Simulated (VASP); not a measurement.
# Tl2SiF6 (Fm-3m) in VASP: single point with r2SCAN

Aim: the single point of Tl2SiF6 with r2SCAN.

Everything below comes from runs of VASP 6.6.1. Logs are shortened: lines on timing, memory, paths and dates and some standing lists are left out, and cuts for length are marked.

## (1) The cell of the first run

The structure is cubic, space group Fm-3m (No. 225). Conventional cell: a = 8.443 Å, b = 8.443 Å, c = 8.443 Å, α = 90.00°, β = 90.00°, γ = 90.00°. Tl (site symmetry -43m) has 12 F at 3.01 Å and 4 Si at 3.66 Å within 4.0 Å. Si (site symmetry m-3m) has 6 F at 1.70 Å within 2.3 Å. F (site symmetry 4mm) has 1 Si at 1.70 Å within 2.3 Å.

## (2) Single point, r2SCAN

Input file POSCAR:

```
Tl2SiF6
1.0
    0.0000000000      4.2216281281      4.2216281281
    4.2216281281      0.0000000000      4.2216281281
    4.2216281281      4.2216281281      0.0000000000
Tl Si F
2 1 6
Direct
    0.2500000000      0.2500000000      0.2500000000
    0.7500000000      0.7500000000      0.7500000000
    0.0000000000      0.0000000000      0.0000000000
    0.7987745734      0.7987745734      0.2012254266
    0.7987745734      0.2012254266      0.7987745734
    0.2012254266      0.7987745734      0.2012254266
    0.2012254266      0.2012254266      0.7987745734
    0.2012254266      0.7987745734      0.7987745734
    0.7987745734      0.2012254266      0.2012254266
```

Input file INCAR.step1:

```
SYSTEM = Tl2SiF6
PREC = Accurate
ENCUT = 520
ISMEAR = 0
SIGMA = 0.02
LREAL = .False.
LASPH = .True.
NELM = 80
NBANDS = 46
GGA = PE
ALGO = Normal
EDIFF = 1E-4
LWAVE = .True.
LCHARG = .False.
```

Input file INCAR.step2:

```
SYSTEM = Tl2SiF6
PREC = Accurate
ENCUT = 520
EDIFF = 1E-6
ISMEAR = 0
SIGMA = 0.02
LREAL = .False.
LASPH = .True.
NELM = 80
ALGO = Normal
ISIF = 2
LWAVE = .False.
LCHARG = .False.
METAGGA = R2SCAN
LMIXTAU = .True.
NBANDS = 46
ISTART = 1
```

Input file KPOINTS:

```
Automatic mesh
0
Gamma
  4 4 4
  0 0 0
```

Potentials or basis: VASP PAW PBE potentials, release 64 (Tl_d, Si, F).

Launch:

```bash
$ cat potpaw_PBE.64/Tl_d/POTCAR potpaw_PBE.64/Si/POTCAR potpaw_PBE.64/F/POTCAR > POTCAR
$ cp INCAR.step1 INCAR
$ mpirun -np 1 vasp_std > vasp.out
$ cp INCAR.step2 INCAR
$ mpirun -np 1 vasp_std > vasp.out
```

OUTCAR:

```text
SYSTEM = Tl2SiF6
   PREC = Accurate
   ENCUT = 520
   EDIFF = 1E-6
   ISMEAR = 0
   LREAL = .False.
   LASPH = .True.
   NELM = 80
   ISIF = 2
   METAGGA = R2SCAN
   ISTART = 1

 ion  position               nearest neighbor table
   1  0.250  0.250  0.250-   4 3.01   5 3.01   9 3.01   4 3.01   6 3.01   8 3.01   5 3.01   7 3.01
                             8 3.01   6 3.01   7 3.01   9 3.01
   2  0.750  0.750  0.750-   4 3.01   5 3.01   8 3.01   4 3.01   6 3.01   9 3.01   5 3.01   7 3.01
                             9 3.01   6 3.01   7 3.01   8 3.01
   3  0.000  0.000  0.000-   4 1.70   5 1.70   6 1.70   7 1.70   8 1.70   9 1.70
   4  0.799  0.799  0.201-   3 1.70   2 3.01   2 3.01   1 3.01   1 3.01
   5  0.799  0.201  0.799-   3 1.70   2 3.01   2 3.01   1 3.01   1 3.01
   6  0.201  0.799  0.201-   3 1.70   2 3.01   1 3.01   2 3.01   1 3.01
   7  0.201  0.201  0.799-   3 1.70   2 3.01   1 3.01   2 3.01   1 3.01
   8  0.201  0.799  0.799-   3 1.70   2 3.01   2 3.01   1 3.01   1 3.01
   9  0.799  0.201  0.201-   3 1.70   2 3.01   1 3.01   2 3.01   1 3.01

  LATTYP: Found a face centered cubic cell.
 ALAT       =     8.4432562562

  Lattice vectors:

 A1 = (   0.0000000000,   4.2216281281,   4.2216281281)
 A2 = (   4.2216281281,   0.0000000000,   4.2216281281)
 A3 = (   4.2216281281,   4.2216281281,   0.0000000000)

Analysis of symmetry for initial positions (statically):
=====================================================================
 Subroutine PRICEL returns:
 Original cell was already a primitive cell.

 Routine SETGRP: Setting up the symmetry group for a
 face centered cubic supercell.

 Subroutine GETGRP returns: Found 48 space group operations
 (whereof 48 operations were pure point group operations)
 out of a pool of 48 trial point group operations.

The static configuration has the point symmetry O_h .

Analysis of symmetry for dynamics (positions and initial velocities):
=====================================================================
 Subroutine PRICEL returns:
 Original cell was already a primitive cell.

 Routine SETGRP: Setting up the symmetry group for a
 face centered cubic supercell.

 Subroutine GETGRP returns: Found 48 space group operations
 (whereof 48 operations were pure point group operations)
 out of a pool of 48 trial point group operations.

The dynamic configuration has the point symmetry O_h .

 Subroutine INISYM returns: Found 48 space group operations
 (whereof 48 operations are pure point group operations),
 and found     1 'primitive' translations

----------------------------------------------------------------------------------------

                                     Primitive cell

  volume of cell :     150.4769

  direct lattice vectors                    reciprocal lattice vectors
     0.000000000  4.221628128  4.221628128    -0.118437718  0.118437718  0.118437718
     4.221628128  0.000000000  4.221628128     0.118437718 -0.118437718  0.118437718
     4.221628128  4.221628128  0.000000000     0.118437718  0.118437718 -0.118437718

  length of vectors
     5.970283754  5.970283754  5.970283754     0.205140144  0.205140144  0.205140144

  position of ions in fractional coordinates (direct lattice)
     0.250000000  0.250000000  0.250000000
     0.750000000  0.750000000  0.750000000
     0.000000000  0.000000000  0.000000000
     0.798774573  0.798774573  0.201225427
     0.798774573  0.201225427  0.798774573
     0.201225427  0.798774573  0.201225427
     0.201225427  0.201225427  0.798774573
     0.201225427  0.798774573  0.798774573
     0.798774573  0.201225427  0.201225427

  ion indices of the primitive-cell ions
   primitive index   ion index
                 1           1
                 2           2
                 3           3
                 4           4
                 5           5
                 6           6
                 7           7
                 8           8
                 9           9

----------------------------------------------------------------------------------------

 KPOINTS: Automatic mesh

Automatic generation of k-mesh.
 Grid dimensions read from file:
 generate k-points for:    4    4    4

 Generating k-lattice:

  Cartesian coordinates                     Fractional coordinates (reciprocal lattice)
    -0.029609429  0.029609429  0.029609429     0.250000000  0.000000000  0.000000000
     0.029609429 -0.029609429  0.029609429     0.000000000  0.250000000  0.000000000
     0.029609429  0.029609429 -0.029609429     0.000000000  0.000000000  0.250000000

  Length of vectors
     0.051285036  0.051285036  0.051285036

  Shift w.r.t. Gamma in fractional coordinates (k-lattice)
     0.000000000  0.000000000  0.000000000

 Subroutine IBZKPT returns following result:
 ===========================================

 Found      8 irreducible k-points:

 Following reciprocal coordinates:
            Coordinates               Weight
  0.000000  0.000000  0.000000      1.000000
  0.250000  0.000000  0.000000      8.000000
  0.500000  0.000000  0.000000      4.000000
  0.250000  0.250000  0.000000      6.000000
  0.500000  0.250000  0.000000     24.000000
 -0.250000  0.250000  0.000000     12.000000
  0.500000  0.500000  0.000000      3.000000
 -0.250000  0.500000  0.250000      6.000000
   k-points           NKPTS =      8   k-points in BZ     NKDIM =      8   number of bands    NBANDS=     46
   number of dos      NEDOS =    301   number of ions     NIONS =      9
   total plane-waves  NPLWV = 110592
   dimension x,y,z NGX =    48 NGY =   48 NGZ =   48
   dimension x,y,z NGXF=    96 NGYF=   96 NGZF=   96
   ions per type =               2   1   6
   NGX,Y,Z   is equivalent  to a cutoff of  13.37, 13.37, 13.37 a.u.
   NGXF,Y,Z  is equivalent  to a cutoff of  26.73, 26.73, 26.73 a.u.
 SYSTEM =  Tl2SiF6
   PREC   = accura    normal or accurate (medium, high low for compatibility)
   ISTART =      1    job   : 0-new  1-cont  2-samecut
   ICHARG =      0    charge: 1-file 2-atom 10-const
   ISPIN  =      1    spin polarized calculation?
   LNONCOLLINEAR =      F non collinear calculations
   LSORBIT =      F    spin-orbit coupling
   LASPH  =      T    aspherical Exc in radial PAW
   ENCUT  =  520.0 eV  38.22 Ry    6.18 a.u.  11.10 11.10 11.10*2*pi/ulx,y,z
   NELM   =     80;   NELMIN=  2; NELMDL=  0     # of ELM steps
   EDIFF  = 0.1E-05   stopping-criterion for ELM
   LREAL  =      F    real-space projection
   EDIFFG = 0.1E-04   stopping-criterion for IOM
   NSW    =      0    number of steps for IOM
   IBRION =     -1    ionic relax: 0-MD 1-quasi-New 2-CG
   NFREE  =      0    steps in history (QN), initial steepest desc. (CG)
   ISIF   =      2    stress and relaxation
   ISYM   =      2    0-nonsym 1-usesym 2-fastsym
   POTIM  = 0.5000    time-step for ionic-motion
   TEBEG  =    0.0;   TEEND  =   0.0 temperature during run
   PSTRESS=    0.0 pullay stress
   NELECT =      72.0000    total number of electrons
   NUPDOWN=      -1.0000    fix difference up-down
   EMIN   =  10.00;   EMAX   =-10.00  energy-range for DOS
   EFERMI =   0.00;   METHOD = LEGACY
   ISMEAR =     0;   SIGMA  =   0.02  broadening in eV -4-tet -1-fermi 0-gaus
   EFERMI_NEDOS =   21; number of points for ismear=-14 and -15
   IALGO  =     38    algorithm
   IMIX   =      4    mixing-type and parameters
     AMIX     =   0.40;   BMIX     =  1.00
     AMIX_MAG =   1.60;   BMIX_MAG =  1.00
  volume/ion in A,a.u.               =      16.72       112.83
  Fermi-wavevector in a.u.,A,eV,Ry     =   1.280449  2.419698 22.307434  1.639550
  Thomas-Fermi vector in A             =   2.412876
   LORBIT       =      0    0 simple, 1 ext, 2 COOP (PROOUT), +10 PAW based schemes
   METAGGA = R2SCAN    functional components
   LHFCALC =     F    Hartree Fock is set to
   AEXX    =    0.0000 exact exchange contribution
   IVDW    =     0    specifies the selected vdW correction
   LEPSILON=     F    determine dielectric tensor
   LRPA    =     F    only Hartree local field effects (RPA)
 non-spin polarized calculation
 Gauss-broadening in eV      SIGMA  =   0.02
  energy-cutoff  :      520.00
  volume of cell :      150.48
 maximum number of plane-waves:      4088
 NGX is ok and might be reduce to    48
   NGX = 23   NGY = 23   NGZ = 23

 number of electron      71.9999994 magnetization

 Free energy of the ion-electron system (eV)
  ---------------------------------------------------
  ext. energy  EPLUGINS =         0.00000000
  ---------------------------------------------------
  free energy    TOTEN  =      -159.37443479 eV

  energy without entropy =     -159.37443479  energy(sigma->0) =     -159.37443479

 E-fermi :  -0.1581     XC(G=0):  -9.4281

 val. band max:       -0.2818088230   @ k =   0.5000   0.5000   0.0000
 cond. band min:       5.1006161460   @ k =   0.5000   0.5000   0.0000
 fundamental gap:      5.3824249690
 Fermi energy:        -0.1581353832

 k-point     1 :       0.0000    0.0000    0.0000
  band No.  band energies     occupation
      1     -24.4544      2.00000
      2     -23.2084      2.00000
      3     -23.2084      2.00000
      4     -23.2084      2.00000
      5     -22.6826      2.00000
      6     -22.6826      2.00000
[... 38 lines left out ...]
     45      12.6154      0.00000
     46      12.6154      0.00000

 k-point     2 :       0.2500    0.0000    0.0000
  band No.  band energies     occupation
      1     -24.4452      2.00000
      2     -23.2194      2.00000
      3     -23.2054      2.00000
      4     -23.2054      2.00000
      5     -22.6859      2.00000
      6     -22.6859      2.00000
[... 38 lines left out ...]
     45      13.0699      0.00000
     46      13.0700      0.00000

 k-point     3 :       0.5000    0.0000    0.0000
  band No.  band energies     occupation
      1     -24.4359      2.00000
      2     -23.2306      2.00000
      3     -23.2022      2.00000
      4     -23.2022      2.00000
      5     -22.6893      2.00000
      6     -22.6893      2.00000
[... 234 lines left out ...]
     45      13.5630      0.00000
     46      14.0536      0.00000

 k-point     8 :      -0.2500    0.5000    0.2500
  band No.  band energies     occupation
      1     -24.4297      2.00000
      2     -23.2135      2.00000
      3     -23.2135      2.00000
      4     -23.2110      2.00000
      5     -22.6981      2.00000
      6     -22.6856      2.00000
[... 38 lines left out ...]
     45      13.9954      0.00000
     46      13.9954      0.00000

------------------------ aborting loop because EDIFF is reached ----------------------------------------

  FORCE on cell =-STRESS in cart. coord.  units (eV):
  Direction    XX          YY          ZZ          XY          YZ          ZX
  --------------------------------------------------------------------------------------
  -------------------------------------------------------------------------------------
  Total        0.2103091      0.2103091      0.2103091      0.0000000     -0.0000000      0.0000000
  in kB        2.2392304      2.2392304      2.2392304      0.0000000     -0.0000000      0.0000000
  external PRESSURE =       2.2392304 kB  Pullay stress =       0.0000000 kB

 VOLUME and BASIS-vectors are now :
 -----------------------------------------------------------------------------
  energy-cutoff  :      520.00
  volume of cell :      150.48
      direct lattice vectors                 reciprocal lattice vectors
     0.000000000  4.221628128  4.221628128    -0.118437718  0.118437718  0.118437718
     4.221628128  0.000000000  4.221628128     0.118437718 -0.118437718  0.118437718
     4.221628128  4.221628128  0.000000000     0.118437718  0.118437718 -0.118437718

 POSITION                                       TOTAL-FORCE (eV/Angst)
 -----------------------------------------------------------------------------------
      2.11081      2.11081      2.11081         0.000000      0.000000     -0.000000
      6.33244      6.33244      6.33244         0.000000      0.000000     -0.000000
      0.00000      0.00000      0.00000         0.000000      0.000000     -0.000000
      4.22163      4.22163      6.74426         0.000000      0.000000     -0.136554
      4.22163      6.74426      4.22163         0.000000     -0.136554     -0.000000
      4.22163      1.69900      4.22163         0.000000      0.136554     -0.000000
      4.22163      4.22163      1.69900         0.000000      0.000000      0.136554
      6.74426      4.22163      4.22163        -0.136554      0.000000     -0.000000
      1.69900      4.22163      4.22163         0.136554      0.000000     -0.000000
 -----------------------------------------------------------------------------------
    total drift:                               -0.000000     -0.000000      0.000000

  FREE ENERGIE OF THE ION-ELECTRON SYSTEM (eV)
  ---------------------------------------------------
  free  energy   TOTEN  =      -159.3744347946 eV

  energy  without entropy=     -159.3744347946  energy(sigma->0) =     -159.37443479
```

Wall time 2.5 min (1 thread of Intel Xeon 6975P-C (Granite Rapids), shared host); peak memory 0.38 GiB.

Results:

```yaml
Free_energy: -159.3744 eV
Pressure: 0.2 GPa
Largest_force: 0.137 eV/Å
Band_gap_on_the_k_mesh: 5.38 eV, direct
```

Forces on the atoms (eV/Å):
```
Tl   0.000  0.000  0.000
Tl   0.000  0.000  0.000
Si   0.000  0.000  0.000
F    0.000  0.000 -0.137
F    0.000 -0.137  0.000
F    0.000  0.137  0.000
F    0.000  0.000  0.137
F   -0.137  0.000  0.000
F    0.137  0.000  0.000
```

Levels at points of the mesh, in eV from the valence-band top:
| k point | band 32 | band 33 | band 34 | band 35 | band 36 | band 37 | band 38 | band 39 | band 40 | band 41 |
| --- | --- | --- | --- | --- | --- | --- | --- | --- | --- | --- |
| (0.00, 0.00, 0.00) | -2.14 | -1.29 | -1.29 | -1.29 | -1.08 | 7.29 | 7.29 | 7.29 | 9.06 | 9.06 |
| (0.50, 0.00, 0.00) | -1.36 | -1.36 | -1.34 | -0.76 | -0.17 | 6.82 | 6.97 | 7.63 | 7.63 | 7.81 |
| (0.50, 0.50, 0.00) | -1.44 | -1.44 | -1.27 | -0.33 | 0.00 | 5.38 | 6.56 | 6.56 | 8.87 | 9.09 |

Caveat: the PAW data sets were made with another functional, which shifts forces and pressure a little; spin-orbit coupling is left out, which moves the levels of the heavy elements. A k mesh can miss the band edges.
